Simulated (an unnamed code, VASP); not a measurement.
# Cross-check of KMgH3 between VASP and the unnamed code

One calculation is typed for both programs; each brings its own data sets. How far apart do they land? The cell is taken from a series of runs on this material, whose earlier steps may have relaxed, scaled, displaced or heated it; both programs get it as it stands.

Program: the unnamed code. Level of theory: plane waves, with VASP 6.6.1 beside it; HSE06 with D3(BJ). Results are calculated unless marked as measured.

**1. Starting point**

It takes space group Pm-3m (No. 221, cubic). The conventional cell has a = 4.078 Å, b = 4.078 Å, c = 4.078 Å, α = 90.00°, β = 90.00°, γ = 90.00°. K has 12 H at 2.88 Å nearest. Nearest to Mg lie 6 H at 2.04 Å. Nearest to H lie 2 Mg at 2.04 Å and 8 H at 2.88 Å and 4 K at 2.88 Å. Farther neighbours are not listed.

**2. The unnamed code: single point, HSE06 with D3(BJ)**

The unnamed code runs on its default PAW (the set named soft_2) files.

With cell and atoms fixed, the geometry can't cause a difference; cores, projectors, grids and the points listed under the comparison can.

input.yaml reads:

```yaml
crystal:
  lattice:
    - [4.0779666004, 0.0, 0.0]
    - [0.0, 4.0779666004, 0.0]
    - [0.0, 0.0, 4.0779666004]
  atoms:
    - { symbol: K, position: [0.0, 0.0, 0.0] }
    - { symbol: Mg, position: [0.5, 0.5, 0.5] }
    - { symbol: H, position: [0.0, 0.5, 0.5] }
    - { symbol: H, position: [0.5, 0.0, 0.5] }
    - { symbol: H, position: [0.5, 0.5, 0.0] }
kpoints:
  mp_grid: { grid: [4, 4, 4] }
hamiltonian:
  xc: hse06
  dispersion: d3bj
scf:
  occupations: { method: fixed }
  n_extra_bands: 5
  lower_state_search: "off"
  convergence: { dr2_threshold: 1.0e-09 }
output:
  eigenvalues: true
basis:
  ecutwfc: 650
```

Started as:

```
dft run input.yaml --threads 8 --pin off --max-ram 18432MiB --backend cpu --events-out ev --progress --plain --runs-dir out
```

Numbers of over 12 decimals in the logs are rounded to 6 here.

The program printed:

```text
scf.n_extra_bands = 5 over 11 filled bands (N_el = 22.0): the run solves 16 bands
Engine: dft, aarch64-unknown-linux-gnu
Pseudopotentials: kind: paw
Pseudopotential: K, paw, valence charge 9, recommended cutoff 420 eV (normal), K.paw
Pseudopotential: Mg, paw, valence charge 10, recommended cutoff 420 eV (normal), Mg.paw
Pseudopotential: H, paw, valence charge 1, recommended cutoff 420 eV (normal), H.paw
Functional definition: HSE06
  parameter a = 0.25
  parameter omega = 0.11/bohr
  exchange = pbe_x - a*pbe_x_sr(omega) + a*exact_x_sr(omega)
  correlation = pbe_c
davidson cushion auto → on  (no smearing: the cushion is to keep the highest requested band from converging to the state above it; pin scf.eigensolver.cushion to override)
Crystal: 5 atoms, lattice volume = 67.816 Å³
Basis set: ecut = 650 eV, 2517 PW (Γ)
Bands: 16, of which v1, the nominal top of the filled ones, is band 11 counted from 1 (10 counted from 0)
Symmetry: 48 space group operations
Space group: Pm-3m (ITA 221), of the structure as read, at distance tolerance 4.1e-5 Å
k-points: 10 of 64
Non-local potential: K, projectors of the file, l = 0: 3, l = 1: 2, l = 2: 2
Non-local potential: Mg, projectors of the file, l = 0: 3, l = 1: 2, l = 2: 1
Non-local potential: H, projectors of the file, l = 0: 2, l = 1: 1
PAW form: soft (Blöchl's): semilocal exchange-correlation on the pseudo side does not see the compensation charge
PAW frozen core: K, regenerated for the run's functional, and the local potential with it (the file was generated under x = pbe(κ = 0.804, μ = 0.219515), c = pbe(β = 0.066725))
PAW frozen core: Mg, regenerated for the run's functional, and the local potential with it (the file was generated under x = pbe(κ = 0.804, μ = 0.219515), c = pbe(β = 0.066725))
PAW one-centre angular grid: K, 110 points (default); XC on 64 Gauss nodes
PAW one-centre angular grid: Mg, 110 points (default); XC on 96 Gauss nodes
PAW one-centre angular grid: H, 110 points (default); XC on 64 Gauss nodes
Initial density: superposition of atomic densities (neutral atoms: chi_scale 0, normalization atom), corrected by the library's trained network
Initial wavefunctions: pseudopotential atomic-orbital guess
Functional: x = pbe(κ = 0.804, μ = 0.219515), c = pbe(β = 0.066725), warm-up for x = pbe(κ = 0.804, μ = 0.219515) + 0.25 (exact − pbe) at short range (hse, ω = 0.207870 Å⁻¹), c = pbe(β = 0.066725); HSE06 as pw.x's `hse` composes it (authors' and Libxc's form: `xc: wpbeh`)
SCF iter   1: F=—  HF=-3511.361508 eV  |F-HF|=—  |Δ(HF+E_count)|=         —  Δρ=5.62e-4  dr2=7.29e-5  ethr=1.77e-3  ⟨swp⟩=2.2  Hψ=1244  notcnv=0
preconditioner: auto → none  [insulator: Δε(μ)=2.316 eV  Ē_g=13.598 eV  n_scr=18 (ndim 8)  ℏωp=15.6 eV  f_vac=0.000]
SCF iter   2: F=-3511.361642 eV  HF=-3511.361606 eV  |F-HF|=3.63e-5  |Δ(HF+E_count)|=   9.78e-5  Δρ=2.53e-4  dr2=8.57e-6  ethr=3.32e-7  ⟨swp⟩=5.5  Hψ=559  notcnv=0  defer=1
SCF 1 stopped early in 2 iterations: F = -3511.361642 eV  dr2 = 8.57e-6
  greatest PAW one-centre occupation: 1.000 electrons in one spin orbital (limit 2), on the Mg atom at site 1 (counted from 0), in its partial waves of l = 0
Initial density: handed on by an earlier stage of this run
Initial wavefunctions: those handed on with the density
Functional: x = pbe(κ = 0.804, μ = 0.219515) + 0.25 (exact − pbe) at short range (hse, ω = 0.207870 Å⁻¹), c = pbe(β = 0.066725); HSE06 as pw.x's `hse` composes it (authors' and Libxc's form: `xc: wpbeh`)
Exchange kernel: α = 0.2500, screened, ω = 0.2079 Å⁻¹, Wigner–Seitz truncation, v(0) = 1036.4729 eV·Å³, q-mesh 4×4×4, nearest image of the exchange supercell L = 16.31 Å, pair-density grid 24×24×24, without the augmentation charges, whose exchange is taken in its separable form by FFT convolution over the k-point mesh (sized by the pseudopotential files, 36×36×36 at the most), smooth part of the exact exchange by density-matrix convolution
Frozen-core exchange: fock
SCF iter   1: F=—  HF=-3512.750187 eV  |F-HF|=—  |Δ(HF+E_count)|=         —  Δρ=3.00e-3  dr2=2.70e-3  ethr=3.89e-7  ⟨swp⟩=8.7  Hψ=943  notcnv=0
preconditioner: auto → none  [insulator: Δε(μ)=3.283 eV  Ē_g=15.369 eV  n_scr=18 (ndim 8)  ℏωp=15.6 eV  f_vac=0.000]
SCF iter   2: F=—  HF=-3512.748810 eV  |F-HF|=—  |Δ(HF+E_count)|=   1.38e-3  Δρ=1.14e-3  dr2=6.08e-4  ethr=3.89e-7  ⟨swp⟩=4.3  Hψ=586  notcnv=0
SCF iter   3: F=—  HF=-3512.748760 eV  |F-HF|=—  |Δ(HF+E_count)|=   5.00e-5  Δρ=2.19e-4  dr2=2.78e-4  ethr=3.89e-7  ⟨swp⟩=3.0  Hψ=488  notcnv=0
SCF iter   4: F=—  HF=-3512.751638 eV  |F-HF|=—  |Δ(HF+E_count)|=   2.88e-3  Δρ=2.90e-4  dr2=4.85e-5  ethr=5.23e-8  ⟨swp⟩=5.9  Hψ=694  notcnv=0
iter 5 solved again at ethr=3.91e-10 eV; its pass at ethr=5.23e-8 eV (dr2=8.61e-8 eV) is discarded
SCF iter   5: F=—  HF=-3512.751619 eV  |F-HF|=—  |Δ(HF+E_count)|=   1.95e-5  Δρ=2.48e-5  dr2=3.65e-6  ethr=3.91e-10  ⟨swp⟩=3.9  Hψ=911  notcnv=0  defer=2
SCF iter   6: F=-3512.751648 eV  HF=-3512.751649 eV  |F-HF|=8.19e-7  |Δ(HF+E_count)|=   3.04e-5  Δρ=4.67e-5  dr2=1.49e-6  ethr=3.91e-10  ⟨swp⟩=6.4  Hψ=717  notcnv=0  defer=4
SCF 2 stopped early in 6 iterations: F = -3512.751648 eV  dr2 = 1.49e-6
hybrid outer 1: dexx = +3.126e-3 eV, tail = 3.66e-5 eV
Exchange kernel: α = 0.2500, screened, ω = 0.2079 Å⁻¹, Wigner–Seitz truncation, v(0) = 1036.4729 eV·Å³, q-mesh 4×4×4, nearest image of the exchange supercell L = 16.31 Å, pair-density grid 24×24×24, without the augmentation charges, whose exchange is taken in its separable form by FFT convolution over the k-point mesh (sized by the pseudopotential files, 36×36×36 at the most), smooth part of the exact exchange by density-matrix convolution
Frozen-core exchange: fock
SCF iter   1: F=—  HF=-3512.751594 eV  |F-HF|=—  |Δ(HF+E_count)|=         —  Δρ=4.47e-5  dr2=6.74e-7  ethr=8.32e-7  ⟨swp⟩=2.6  Hψ=366  notcnv=0
preconditioner: auto → none  [insulator: Δε(μ)=3.321 eV  Ē_g=15.389 eV  n_scr=18 (ndim 8)  ℏωp=15.6 eV  f_vac=0.000]
iter 2 solved again at ethr=2.06e-10 eV; its pass at ethr=2.91e-9 eV (dr2=4.53e-8 eV) is discarded
SCF iter   2: F=—  HF=-3512.751593 eV  |F-HF|=—  |Δ(HF+E_count)|=   2.90e-7  Δρ=1.73e-5  dr2=6.64e-8  ethr=2.06e-10  ⟨swp⟩=2.5  Hψ=896  notcnv=0
SCF iter   3: F=—  HF=-3512.751593 eV  |F-HF|=—  |Δ(HF+E_count)|=   1.07e-7  Δρ=5.87e-6  dr2=9.27e-9  ethr=2.06e-10  ⟨swp⟩=4.1  Hψ=464  notcnv=0  defer=2
SCF iter   4: F=-3512.751593 eV  HF=-3512.751593 eV  |F-HF|=1.65e-10  |Δ(HF+E_count)|=   1.80e-9  Δρ=1.31e-6  dr2=3.75e-10  ethr=3.13e-11  ⟨swp⟩=3.4  Hψ=464  notcnv=0
SCF 3 converged in 4 iterations: F = -3512.751593 eV  dr2 = 3.75e-10
hybrid outer 2: dexx = +1.228e-7 eV, tail = 1.33e-8 eV, Δε = 1.94e-3 eV (about 8.53e-5 eV left of the loop's levels)
hybrid SCF converged: 2 outer / 10 inner (+2 warm-up), last move |dexx| = 1.23e-7 eV, tail = 1.33e-8 eV
Stability not checked: this state was not tested for a lower state beside it, because the functional holds exact exchange (a hybrid, or Hartree-Fock), whose exchange loop this test does not read (fock_operator; see scf.lower_state_search)
Free energy (F): -3512.751593 eV
Frozen-core exchange: fock
Harris-Foulkes:  -3512.751593 eV  (|F-HF|=1.65e-10)
Internal energy: -3512.751593 eV  (E = F + TS)
E sigma→0 (E₀):  -3512.751593 eV
Fermi energy:    2.086398 eV
--- Per-component energies (eV) ---
  E_band       = -534.656669
  E_kinetic    = 370.551438
  E_local      = -2288.192197  (includes V_loc(G=0)·N_el)
  E_nonlocal   = 111.176163
  E_hartree    = 811.557150
  E_xc         = -154.120595
  E_vxc        = -189.601806  (∫ρ·V_xc dr)
  E_exx        = -80.602503  (= α·E_x^exact, valence–valence)
  E_paw        = -1033.632520  (= ΣΔE_a)
  E_vpaw       = -0.499834  (= ΣTr[D̂ρ^β])
  E_aug_tail   = -0.000026  (compensation charges beyond the density's cutoff)
  E_ewald      = -1248.447555
  E_disp       = -0.864939  (pairwise vdW)
  E_core_change = -0.176009  (= ΣΔE_core)
  E_smearing   = -0.000000  (= −TS)
  E_closure    = -0.000000  (closes the sum)
  Σ components = -3512.751593   (vs F -3512.751593, Δ=-4.55e-13)
--- Band table (eV; the first three rows and the last of 10) ---
  k-point 0: bands = [... 7 lower, -11.3250, -3.7302, 1.6531, 1.6531, 8.9046, 8.9046, 8.9046, 11.5911, ... 1 higher]
  k-point 1: bands = [... 7 lower, -11.3162, -3.1269, 0.6956, 1.8568, 8.7776, 8.7776, 9.3550, 10.2535, ... 1 higher]
  k-point 2: bands = [... 7 lower, -11.3074, -1.9981, -0.7672, 2.0864, 8.6248, 8.6248, 9.2633, 10.6680, ... 1 higher]
  k-point 9: bands = [... 7 lower, -11.4445, -0.0908, -0.0908, -0.0908, 5.4068, 8.7690, 8.7690, 8.7690, ... 1 higher]
```

It took 5 s on 8 threads of Arm Neoverse V1, shared host; peak memory 1.8 GiB.

**3. VASP: single point, HSE06 with D3(BJ)**

The same cell, functional and mesh now go to VASP, with its own data sets.

Lines of VASP's logs that name or quote its potential files are left out.

The run reads the wave functions of an earlier VASP run, which isn't shown here.

INCAR reads:

```
SYSTEM = KMgH3
PREC = Accurate
ENCUT = 400
EDIFF = 1E-06
NELM = 100
ISMEAR = 0
SIGMA = 0.01
LREAL = .FALSE.
ALGO = Normal
LHFCALC = .TRUE.
AEXX = 0.25
GGA = PE
HFSCREEN = 0.208
IVDW = 12
VDW_S6 = 1
VDW_S8 = 2.31
VDW_A1 = 0.383
VDW_A2 = 5.685
LASPH = .TRUE.
NBANDS = 13
PRECFOCK = Fast
LORBIT = 11
LWAVE = .FALSE.
LCHARG = .FALSE.
KPAR = 8
ISIF = 2
```

POSCAR reads:

```
KMgH3
1.0
    4.0779666004      0.0000000000      0.0000000000
    0.0000000000      4.0779666004      0.0000000000
    0.0000000000      0.0000000000      4.0779666004
K Mg H
1 1 3
Direct
    0.0000000000      0.0000000000      0.0000000000
    0.5000000000      0.5000000000      0.5000000000
    0.0000000000      0.5000000000      0.5000000000
    0.5000000000      0.0000000000      0.5000000000
    0.5000000000      0.5000000000      0.0000000000
```

KPOINTS reads:

```
Automatic mesh
0
Gamma
4 4 4
0 0 0
```

The projector-augmented-wave data sets are K_sv, Mg and H (PBE family, release 64).

Started as:

```
mpirun -np 8 vasp_std
```

The program printed:

```text
[banner, memory and clock lines left out]
running    8 mpi-ranks, on    1 nodes
 distrk:  each k-point on    1 cores,    8 groups
 distr:  one band on    1 cores,    1 groups

 POSCAR found type information on POSCAR K MgH
 POSCAR found :  3 types and       5 ions
|                                                                             |
|           W    W    AA    RRRRR   N    N  II  N    N   GGGG   !!!           |
|           W    W   A  A   R    R  NN   N  II  NN   N  G    G  !!!           |
|           W    W  A    A  R    R  N N  N  II  N N  N  G       !!!           |
|           W WW W  AAAAAA  RRRRR   N  N N  II  N  N N  G  GGG   !            |
|           WW  WW  A    A  R   R   N   NN  II  N   NN  G    G                |
|           W    W  A    A  R    R  N    N  II  N    N   GGGG   !!!           |
|                                                                             |
|     For optimal performance we recommend to set                             |
|       NCORE = 2 up to number-of-cores-per-socket                            |
|     NCORE specifies how many cores store one orbital (NPAR=cpu/NCORE).      |
|     This setting can greatly improve the performance of VASP for DFT.       |
|     The default, NCORE=1 might be grossly inefficient on modern             |
|     multi-core architectures or massively parallel machines. Do your        |
|     Unfortunately you need to use the default for GW and RPA                |
|     calculations (for HF NCORE is supported but not extensively tested      |
|     yet).                                                                   |
|                                                                             |

 LDA part: xc-table for (Slater+PW92), standard interpolation
 found WAVECAR, reading the header
 POSCAR, INCAR and KPOINTS ok, starting setup
 FFT: planning ... GRIDC
 FFT: planning ... GRID_SOFT
 FFT: planning ... GRID
 reading WAVECAR
 the WAVECAR file was read successfully
 initial charge from wavefunction
 entering main loop
       N       E                     dE             d eps       ncg     rms          rms(c)
DAV:   1    -0.157982328584E+02   -0.15798E+02   -0.25773E-01   265   0.405E+00    0.110E+00
DAV:   2    -0.158012048074E+02   -0.29719E-02   -0.11230E-02   315   0.662E-01    0.662E-01
DAV:   3    -0.158010945183E+02    0.11029E-03   -0.40271E-04   316   0.166E-01    0.377E-01
DAV:   4    -0.158010520326E+02    0.42486E-04   -0.10266E-04   357   0.745E-02    0.214E-01
DAV:   5    -0.158010489114E+02    0.31213E-05   -0.33997E-05   378   0.380E-02    0.124E-01
DAV:   6    -0.158010504803E+02   -0.15690E-05   -0.78479E-06   323   0.166E-02    0.735E-02
DAV:   7    -0.158010513728E+02   -0.89243E-06   -0.19266E-06   320   0.828E-03
   1 F= -.16665802E+02 E0= -.16665802E+02  d E =-.271444E-14
```

Hardware: 8 MPI ranks of Intel Xeon 6975P-C (Granite Rapids), shared host.

From OUTCAR (step 3):

```text
ion  position               nearest neighbor table
   1  0.000  0.000  0.000-   2 3.53   2 3.53   2 3.53   2 3.53   2 3.53   2 3.53   2 3.53   2 3.53

  LATTYP: Found a simple cubic cell.
 ALAT       =     4.0779666004

 Subroutine GETGRP returns: Found 48 space group operations
 (whereof 48 operations were pure point group operations)

The static configuration has the point symmetry O_h .

 Found     10 irreducible k-points:

   k-points           NKPTS =     10   k-points in BZ     NKDIM =     64   number of bands    NBANDS=     13

   dimension x,y,z NGX =    28 NGY =   28 NGZ =   28
   dimension x,y,z NGXF=    56 NGYF=   56 NGZF=   56

   ENCUT  =  400.0 eV  29.40 Ry    5.42 a.u.   6.65  6.65  6.65*2*pi/ulx,y,z

   NELECT =      14.0000    total number of electrons

 k-points in reciprocal lattice and weights: Automatic mesh
   0.00000000  0.00000000  0.00000000       0.016
   0.25000000  0.00000000  0.00000000       0.094
   0.50000000  0.00000000  0.00000000       0.047
   0.25000000  0.25000000  0.00000000       0.188
   0.50000000  0.25000000  0.00000000       0.188
   0.50000000  0.50000000  0.00000000       0.047
   0.25000000  0.25000000  0.25000000       0.125
   0.50000000  0.25000000  0.25000000       0.188
   0.50000000  0.50000000  0.25000000       0.094
   0.50000000  0.50000000  0.50000000       0.016

  exchange ACFDT corr.  =         0.00000000  see jH, gK, PRB 81, 115126

 average (electrostatic) potential at core
       1 -31.8512       2 -36.3822       3 -30.2256       4 -30.2256       5 -30.2256

 E-fermi :  -1.0172

 k-point     1 :       0.0000    0.0000    0.0000
  band No.  band energies     occupation
    ...
      3     -14.5105      2.00000
      4     -14.5105      2.00000
      5      -6.9015      2.00000
      6      -1.4999      2.00000
      7      -1.4999      2.00000
      8       5.7280      0.00000
      9       5.7280      0.00000
     10       5.7280      0.00000
     11       8.4328      0.00000
     12       8.4328      0.00000
    ...

 k-point     2 :       0.2500    0.0000    0.0000
  band No.  band energies     occupation
    ...
      3     -14.5017      2.00000
      4     -14.5017      2.00000
      5      -6.2981      2.00000
      6      -2.4662      2.00000
      7      -1.2969      2.00000
      8       5.6019      0.00000
      9       5.6019      0.00000
     10       6.1822      0.00000
     11       7.0931      0.00000
     12       8.9697      0.00000
    ...

 k-point     3 :       0.5000    0.0000    0.0000
  band No.  band energies     occupation
    ...
      3     -14.4930      2.00000
      4     -14.4930      2.00000
      5      -5.1700      2.00000
      6      -3.9336      2.00000
      7      -1.0675      2.00000
      8       5.4503      0.00000
      9       5.4503      0.00000
     10       6.1022      0.00000
     11       7.5137      0.00000
     12       8.7809      0.00000
    ...

 Edisp (eV)   -0.86475

  Total      -1.81225    -1.81225    -1.81225    -0.00000    -0.00000     0.00000
  in kB     -42.81512   -42.81512   -42.81512    -0.00000    -0.00000     0.00000
  external pressure =      -42.82 kB  Pullay stress =        0.00 kB

  energy-cutoff  :      400.00
  volume of cell :       67.82
      direct lattice vectors                 reciprocal lattice vectors
     4.077966600  0.000000000  0.000000000     0.245220253  0.000000000  0.000000000
     0.000000000  4.077966600  0.000000000     0.000000000  0.245220253  0.000000000
     0.000000000  0.000000000  4.077966600     0.000000000  0.000000000  0.245220253

 POSITION                                       TOTAL-FORCE (eV/Angst)
 -----------------------------------------------------------------------------------
      0.00000      0.00000      0.00000         0.000000      0.000000      0.000000
      2.03898      2.03898      2.03898         0.000000      0.000000      0.000000
      0.00000      2.03898      2.03898         0.000000      0.000000      0.000000
      2.03898      0.00000      2.03898         0.000000      0.000000      0.000000
      2.03898      2.03898      0.00000         0.000000      0.000000      0.000000
 -----------------------------------------------------------------------------------
    total drift:                                0.002307      0.002779      0.003334

  FREE ENERGIE OF THE ION-ELECTRON SYSTEM (eV)
  ---------------------------------------------------
  free  energy   TOTEN  =       -16.6658018885 eV

  energy  without entropy=      -16.6658018885  energy(sigma->0) =      -16.66580189

 total charge
# of ion       s       p       d       tot
------------------------------------------
    1        1.959   5.623   0.031   7.613
    2        0.146   0.137   0.031   0.315
    3        0.540   0.001   0.000   0.541
    4        0.540   0.001   0.000   0.541
    5        0.540   0.001   0.000   0.541
--------------------------------------------------
tot          3.724   5.764   0.062   9.550

[... 3 further parts left out ...]
```

The run ends at a pressure of -4.28 GPa.

**4. Side by side**

Known differences besides the potentials themselves: exact exchange at q = 0 is treated differently, which shows on coarse meshes; VASP keeps PBE cores, the unnamed code makes them for the functional; fixed occupations in the unnamed code, narrow Gaussian smearing in VASP; the data sets hold 22 valence electrons in the unnamed code (on its default PAW (the set named soft_2) files) and 14 in VASP; the cutoff is 650 eV in the unnamed code and 400 eV in VASP; VASP takes a coarser grid for exact exchange (PRECFOCK = Fast). Total energies have different zeros and are not compared.

Compared:

```csv
quantity,unnamed code,VASP,difference
gap on the k mesh (eV),3.320,3.270,+0.050
```

A gap on the mesh is an upper bound, since the band edges may lie between its points.

**5. What came out**

| Item | Value |
| --- | --- |
| difference in gap on the k mesh (single point, HSE06 with D3(BJ)) | 0.050 eV |

**Reading.** The difference in gap on the k mesh is 0.050 eV (single point, HSE06 with D3(BJ)), within the 0.08 eV picked in this series as the mark of a large difference. The data sets hold unlike numbers of valence electrons (22 in the unnamed code and 14 in VASP), so part of the differences may come from the potentials. How closely two codes agree says nothing of how well the functional describes the real material.

[Lines on the potential files, build, host, timing and source positions are cut from VASP's logs without a mark.]

[Logs are printed without paths, hosts, clocks, repeated set-up lines and the standing remarks that a program may print on its own settings, such as how far it seeks lower states.]

[Hosts, paths, dates, database ids (printed as entryN), source tags and the programs' standing remarks are cut or masked in the printed files.]

[VASP runs that did not converge can be left out without a line of their own.]
